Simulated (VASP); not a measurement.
# LuC2 (Immm) in VASP: single point with LDA

Aim: the single point of LuC2 with LDA.

Program: VASP 6.6.1. These are calculated values, not measurements. Logs are shortened: lines on timing, memory, paths and dates and some standing lists are left out, and cuts for length are marked.

## (1) The cell of the first run

Symmetry: Immm, No. 71, orthorhombic system. Conventional cell: a = 3.486 Å, b = 4.564 Å, c = 4.751 Å, α = 90.00°, β = 90.00°, γ = 90.00°. Within 3.2 Å of Lu (site symmetry mmm) lie 8 C at 2.39 to 2.46 Å. C (site symmetry m2m) has 1 C at 1.30 Å within 1.7 Å.

## (2) Single point, LDA

The input, INCAR:

```
ALGO     = Normal         # electronic algorithm
EDIFF    = 1E-6           # SCF threshold, eV
ENCUT    = 1300           # plane-wave cutoff, eV
GGA      = CA             # functional
GGA_COMPAT= False        
ISIF     = 2              # what is computed and relaxed
ISMEAR   = -1             # smearing method
LASPH    = True           # aspherical terms in the spheres
LCHARG   = False          # write CHGCAR
LREAL    = False          # projectors in reciprocal space
LWAVE    = False          # write WAVECAR
NBANDS   = 24             # bands
NELM     = 120            # most SCF steps
PREC     = Accurate       # precision mode
SIGMA    = 0.05           # smearing width, eV
```

The input, KPOINTS:

```
k-points
0
Gamma
  8 8 8
```

The input, POSCAR:

```
LuC2
1.0
   -1.7427685419      2.2820532904      2.3755553694
    1.7427685419     -2.2820532904      2.3755553694
    1.7427685419      2.2820532904     -2.3755553694
Lu C
1 2
Direct
    0.0000000000      0.0000000000      0.0000000000
    0.6421160077      0.5000000000      0.1421160077
    0.3578839923      0.5000000000      0.8578839923
```

Potentials or basis: VASP PAW PBE potentials, release 64 (Lu, C_h).

The run is started by

```
$ cat potpaw_PBE.64/Lu/POTCAR potpaw_PBE.64/C_h/POTCAR > POTCAR
$ mpirun -np 1 vasp_std > vasp.out
```

OUTCAR:

```text
EDIFF = 1E-6
   ENCUT = 1300
   GGA = CA
   ISIF = 2
   ISMEAR = -1
   LASPH = True
   LREAL = False
   NELM = 120
   PREC = Accurate

 ion  position               nearest neighbor table
   1  0.000  0.000  0.000-   3 2.39   2 2.39   3 2.39   2 2.39   3 2.46   2 2.46   2 2.46   3 2.46

   2  0.642  0.500  0.142-   3 1.30   1 2.39   1 2.39   1 2.46   1 2.46
   3  0.358  0.500  0.858-   2 1.30   1 2.39   1 2.39   1 2.46   1 2.46

  LATTYP: Found a body centered orthorhombic cell.
 ALAT       =     3.4855370838
 B/A-ratio  =     1.3094414063
 C/A-ratio  =     1.3630928676

  Lattice vectors:

 A1 = (  -1.7427685419,   2.2820532904,   2.3755553694)
 A2 = (   1.7427685419,  -2.2820532904,   2.3755553694)
 A3 = (   1.7427685419,   2.2820532904,  -2.3755553694)

Analysis of symmetry for initial positions (statically):
=====================================================================
 Subroutine PRICEL returns:
 Original cell was already a primitive cell.

 Routine SETGRP: Setting up the symmetry group for a
 body centered orthorhombic supercell.

 Subroutine GETGRP returns: Found  8 space group operations
 (whereof  8 operations were pure point group operations)
 out of a pool of  8 trial point group operations.

The static configuration has the point symmetry D_2h.

Analysis of symmetry for dynamics (positions and initial velocities):
=====================================================================
 Subroutine PRICEL returns:
 Original cell was already a primitive cell.

 Routine SETGRP: Setting up the symmetry group for a
 body centered orthorhombic supercell.

 Subroutine GETGRP returns: Found  8 space group operations
 (whereof  8 operations were pure point group operations)
 out of a pool of  8 trial point group operations.

The dynamic configuration has the point symmetry D_2h.

 Subroutine INISYM returns: Found  8 space group operations
 (whereof  8 operations are pure point group operations),
 and found     1 'primitive' translations

----------------------------------------------------------------------------------------

                                     Primitive cell

  volume of cell :      37.7912

  direct lattice vectors                    reciprocal lattice vectors
    -1.742768542  2.282053290  2.375555369     0.000000000  0.219100931  0.210477098
     1.742768542 -2.282053290  2.375555369     0.286899831  0.000000000  0.210477098
     1.742768542  2.282053290 -2.375555369     0.286899831  0.219100931  0.000000000

  length of vectors
     3.726697294  3.726697294  3.726697294     0.303818740  0.355825971  0.360994087

  position of ions in fractional coordinates (direct lattice)
     0.000000000  0.000000000  0.000000000
     0.642116008  0.500000000  0.142116008
     0.357883992  0.500000000  0.857883992

  ion indices of the primitive-cell ions
   primitive index   ion index
                 1           1
                 2           2
                 3           3

----------------------------------------------------------------------------------------

 KPOINTS: k-points

Automatic generation of k-mesh.
 Grid dimensions read from file:
 generate k-points for:    8    8    8

 Generating k-lattice:

  Cartesian coordinates                     Fractional coordinates (reciprocal lattice)
     0.000000000  0.027387616  0.026309637     0.125000000  0.000000000  0.000000000
     0.035862479  0.000000000  0.026309637     0.000000000  0.125000000  0.000000000
     0.035862479  0.027387616  0.000000000     0.000000000  0.000000000  0.125000000

  Length of vectors
     0.037977342  0.044478246  0.045124261

  Shift w.r.t. Gamma in fractional coordinates (k-lattice)
     0.000000000  0.000000000  0.000000000

 Subroutine IBZKPT returns following result:
 ===========================================

 Found     95 irreducible k-points:

 Following reciprocal coordinates:
            Coordinates               Weight
  0.000000  0.000000  0.000000      1.000000
  0.125000 -0.000000  0.000000      4.000000
  0.250000 -0.000000  0.000000      4.000000
  0.375000 -0.000000  0.000000      4.000000
  0.500000 -0.000000  0.000000      2.000000
 -0.000000  0.125000  0.000000      4.000000
[... 16 lines left out ...]
  0.125000  0.375000  0.000000      8.000000
  0.250000  0.375000  0.000000      8.000000
 [... further k-points ...]
   k-points           NKPTS =     95   k-points in BZ     NKDIM =     95   number of bands    NBANDS=     24
   number of dos      NEDOS =    301   number of ions     NIONS =      3
   total plane-waves  NPLWV = 110592
   dimension x,y,z NGX =    48 NGY =   48 NGZ =   48
   dimension x,y,z NGXF=    96 NGYF=   96 NGZF=   96
   ions per type =               1   2
   NGX,Y,Z   is equivalent  to a cutoff of  21.41, 21.41, 21.41 a.u.
   NGXF,Y,Z  is equivalent  to a cutoff of  42.83, 42.83, 42.83 a.u.
 SYSTEM =  unknown system
   PREC   = accura    normal or accurate (medium, high low for compatibility)
   ISTART =      0    job   : 0-new  1-cont  2-samecut
   ICHARG =      2    charge: 1-file 2-atom 10-const
   ISPIN  =      1    spin polarized calculation?
   LNONCOLLINEAR =      F non collinear calculations
   LSORBIT =      F    spin-orbit coupling
   LASPH  =      T    aspherical Exc in radial PAW
   ENCUT  = 1300.0 eV  95.55 Ry    9.77 a.u.  10.96 10.96 10.96*2*pi/ulx,y,z
   NELM   =    120;   NELMIN=  2; NELMDL= -5     # of ELM steps
   EDIFF  = 0.1E-05   stopping-criterion for ELM
   LREAL  =      F    real-space projection
   EDIFFG = 0.1E-04   stopping-criterion for IOM
   NSW    =      0    number of steps for IOM
   IBRION =     -1    ionic relax: 0-MD 1-quasi-New 2-CG
   NFREE  =      0    steps in history (QN), initial steepest desc. (CG)
   ISIF   =      2    stress and relaxation
   ISYM   =      2    0-nonsym 1-usesym 2-fastsym
   POTIM  = 0.5000    time-step for ionic-motion
   TEBEG  =    0.0;   TEEND  =   0.0 temperature during run
   PSTRESS=    0.0 pullay stress
   NELECT =      33.0000    total number of electrons
   NUPDOWN=      -1.0000    fix difference up-down
   EMIN   =  10.00;   EMAX   =-10.00  energy-range for DOS
   EFERMI =   0.00;   METHOD = LEGACY
   ISMEAR =    -1;   SIGMA  =   0.05  broadening in eV -4-tet -1-fermi 0-gaus
   EFERMI_NEDOS =   21; number of points for ismear=-14 and -15
   IALGO  =     38    algorithm
   IMIX   =      4    mixing-type and parameters
     AMIX     =   0.40;   BMIX     =  1.00
     AMIX_MAG =   1.60;   BMIX_MAG =  1.00
  volume/ion in A,a.u.               =      12.60        85.01
  Fermi-wavevector in a.u.,A,eV,Ry     =   1.564766  2.956978 33.313744  2.448491
  Thomas-Fermi vector in A             =   2.667341
   LORBIT       =      0    0 simple, 1 ext, 2 COOP (PROOUT), +10 PAW based schemes
   GGA     = CA    functional components
   LHFCALC =     F    Hartree Fock is set to
   AEXX    =    0.0000 exact exchange contribution
   IVDW    =     0    specifies the selected vdW correction
   LEPSILON=     F    determine dielectric tensor
   LRPA    =     F    only Hartree local field effects (RPA)
 non-spin polarized calculation
  energy-cutoff  :     1300.00
  volume of cell :       37.79
 maximum number of plane-waves:      4048
 NGX is ok and might be reduce to    48
   NGX = 21   NGY = 21   NGZ = 21

 number of electron      33.0000001 magnetization

 Free energy of the ion-electron system (eV)
  ---------------------------------------------------
  ext. energy  EPLUGINS =         0.00000000
  ---------------------------------------------------
  free energy    TOTEN  =       -25.74638146 eV

  energy without entropy =      -25.73759267  energy(sigma->0) =      -25.74198706

 E-fermi :   4.6764     XC(G=0): -12.1343

 val. band max:        4.6671331466   @ k =   0.2500   0.2500   0.1250
 cond. band min:       4.6815472932   @ k =  -0.3750   0.1250  -0.0000
 fundamental gap:      0.0144141466
 Fermi energy:         4.6764124575

 k-point     1 :       0.0000    0.0000    0.0000
  band No.  band energies     occupation
      1     -50.9623      2.00000
      2     -21.8586      2.00000
      3     -21.8155      2.00000
      4     -21.7363      2.00000
      5     -11.1159      2.00000
      6      -1.6954      2.00000
[... 16 lines left out ...]
     23      13.1776      0.00000
     24      15.3145      0.00000

 k-point     2 :       0.1250   -0.0000    0.0000
  band No.  band energies     occupation
      1     -50.9610      2.00000
      2     -21.8937      2.00000
      3     -21.8269      2.00000
      4     -21.7430      2.00000
      5     -10.9630      2.00000
      6      -2.3030      2.00000
[... 16 lines left out ...]
     23      13.7575      0.00000
     24      14.7221      0.00000

 k-point     3 :       0.2500   -0.0000    0.0000
  band No.  band energies     occupation
      1     -50.9579      2.00000
      2     -22.0067      2.00000
      3     -21.8228      2.00000
      4     -21.7590      2.00000
      5     -10.5737      2.00000
      6      -3.1628      2.00000
[... 16 lines left out ...]
     23      13.1366      0.00000
     24      13.9879      0.00000

 k-point     4 :       0.3750   -0.0000    0.0000
  band No.  band energies     occupation
      1     -50.9548      2.00000
      2     -22.1198      2.00000
      3     -21.8144      2.00000
      4     -21.7750      2.00000
      5     -10.1441      2.00000
      6      -3.8782      2.00000
[... 16 lines left out ...]
     23      12.2316      0.00000
     24      13.1340      0.00000

 k-point     5 :       0.5000   -0.0000    0.0000
  band No.  band energies     occupation
      1     -50.9535      2.00000
      2     -22.1658      2.00000
      3     -21.8107      2.00000
      4     -21.7816      2.00000
      5      -9.9492      2.00000
      6      -4.1673      2.00000
[... 451 lines left out ...]
 k-point    22 :       0.0000    0.3750    0.0000
  band No.  band energies     occupation
      1     -50.9462      2.00000
      2     -22.1258      2.00000
      3     -21.9103      2.00000
      4     -21.8561      2.00000
      5      -9.9933      2.00000
      6      -2.5731      2.00000
[... 16 lines left out ...]
     23      13.1639      0.00000
     24      13.9308      0.00000

 k-point    23 :       0.1250    0.3750    0.0000
  band No.  band energies     occupation
      1     -50.9449      2.00000
      2     -22.1367      2.00000
      3     -21.9367      2.00000
      4     -21.8676      2.00000
      5      -9.8618      2.00000
      6      -2.7255      2.00000
[... 16 lines left out ...]
     23      13.0714      0.00000
     24      14.0303      0.00000

 k-point    24 :       0.2500    0.3750    0.0000
  band No.  band energies     occupation
      1     -50.9440      2.00000
      2     -22.1081      2.00000
      3     -21.9862      2.00000
      4     -21.8752      2.00000
      5      -9.9303      2.00000
      6      -2.6452      2.00000
[... 16 lines left out ...]
     23      13.9783      0.00000
     24      14.1887      0.00000

 [... further k-points ...]

------------------------ aborting loop because EDIFF is reached ----------------------------------------

  FORCE on cell =-STRESS in cart. coord.  units (eV):
  Direction    XX          YY          ZZ          XY          YZ          ZX
  --------------------------------------------------------------------------------------
  -------------------------------------------------------------------------------------
  Total        0.1948752      0.2853616      0.2408815     -0.0000000      0.0000000      0.0000000
  in kB        8.2618344     12.0980519     10.2122937     -0.0000000      0.0000000      0.0000000
  external PRESSURE =      10.1907267 kB  Pullay stress =       0.0000000 kB

 VOLUME and BASIS-vectors are now :
 -----------------------------------------------------------------------------
  energy-cutoff  :     1300.00
  volume of cell :       37.79
      direct lattice vectors                 reciprocal lattice vectors
    -1.742768542  2.282053290  2.375555369     0.000000000  0.219100931  0.210477098
     1.742768542 -2.282053290  2.375555369     0.286899831  0.000000000  0.210477098
     1.742768542  2.282053290 -2.375555369     0.286899831  0.219100931  0.000000000

 POSITION                                       TOTAL-FORCE (eV/Angst)
 -----------------------------------------------------------------------------------
      0.00000      0.00000      0.00000        -0.000000      0.000000      0.000000
     -0.00000      0.64863      2.37556        -0.000000      0.062552     -0.000000
      1.74277      1.63342      0.00000         0.000000     -0.062552     -0.000000
 -----------------------------------------------------------------------------------
    total drift:                               -0.000000     -0.000000      0.000000

  FREE ENERGIE OF THE ION-ELECTRON SYSTEM (eV)
  ---------------------------------------------------
  free  energy   TOTEN  =       -25.7463814591 eV

  energy  without entropy=      -25.7375926655  energy(sigma->0) =      -25.74198706
```

Wall time 6 min (1 thread of Intel Xeon Platinum 8375C at 2.90GHz (Ice Lake), shared host); peak memory 0.53 GiB.

Results:

```
Free energy            : -25.7464 eV
Pressure               : 1.0 GPa
Largest force          : 0.063 eV/Å
Band gap on the k mesh : zero (an odd number of electrons rules out a gap without spin polarisation)
```

Forces in eV/Å, atoms in the order of the input:
```
Lu   0.000  0.000  0.000
C    0.000  0.063  0.000
C    0.000 -0.063  0.000
```

Caveat: the PAW data sets were made with another functional, which shifts forces and pressure a little; spin-orbit coupling is left out, which moves the levels of the heavy elements; an odd number of electrons without spin polarisation forces a metal; a magnetic or distorted state may lie lower.
